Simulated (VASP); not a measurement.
A run of VASP 6.6.1:

The input INCAR:

```
ALGO = Fast
EDIFF = 1E-8
ENCUT = 520
GGA = PE
ISIF = 2
ISMEAR = -1
LASPH = T
LCHARG = F
LEFG = T
LREAL = F
LWAVE = F
NBANDS = 18
NELM = 100
PREC = Accurate
SIGMA = 0.05
```

KPOINTS

```
k-points
0
Gamma
  13 13 13
```

Contents of POSCAR:

```
ScCu
1.0
    3.2560000000      0.0000000000      0.0000000000
    0.0000000000      3.2560000000      0.0000000000
    0.0000000000      0.0000000000      3.2560000000
Sc Cu
1 1
Direct
    0.5000000000      0.5000000000      0.5000000000
    0.0141855037      0.0141855037      0.0141855037
```

Potentials or basis: VASP PAW PBE potentials, release 64 (Sc_sv, Cu).

Command:

```bash
$ cat potpaw_PBE.64/Sc_sv/POTCAR potpaw_PBE.64/Cu/POTCAR > POTCAR
$ mpirun -np 1 vasp_std > vasp.out
```

Hardware: 1 thread of Intel(R) Xeon(R) Platinum 8488C (Sapphire Rapids), with other jobs on the host.

Problem. Estimate the wall time of this run.

Solution. It took 120 s on 1 thread of Intel(R) Xeon(R) Platinum 8488C (Sapphire Rapids), with other jobs on the host, peak memory 0.26 GiB. Counts: scf iterations 20, k points 231.
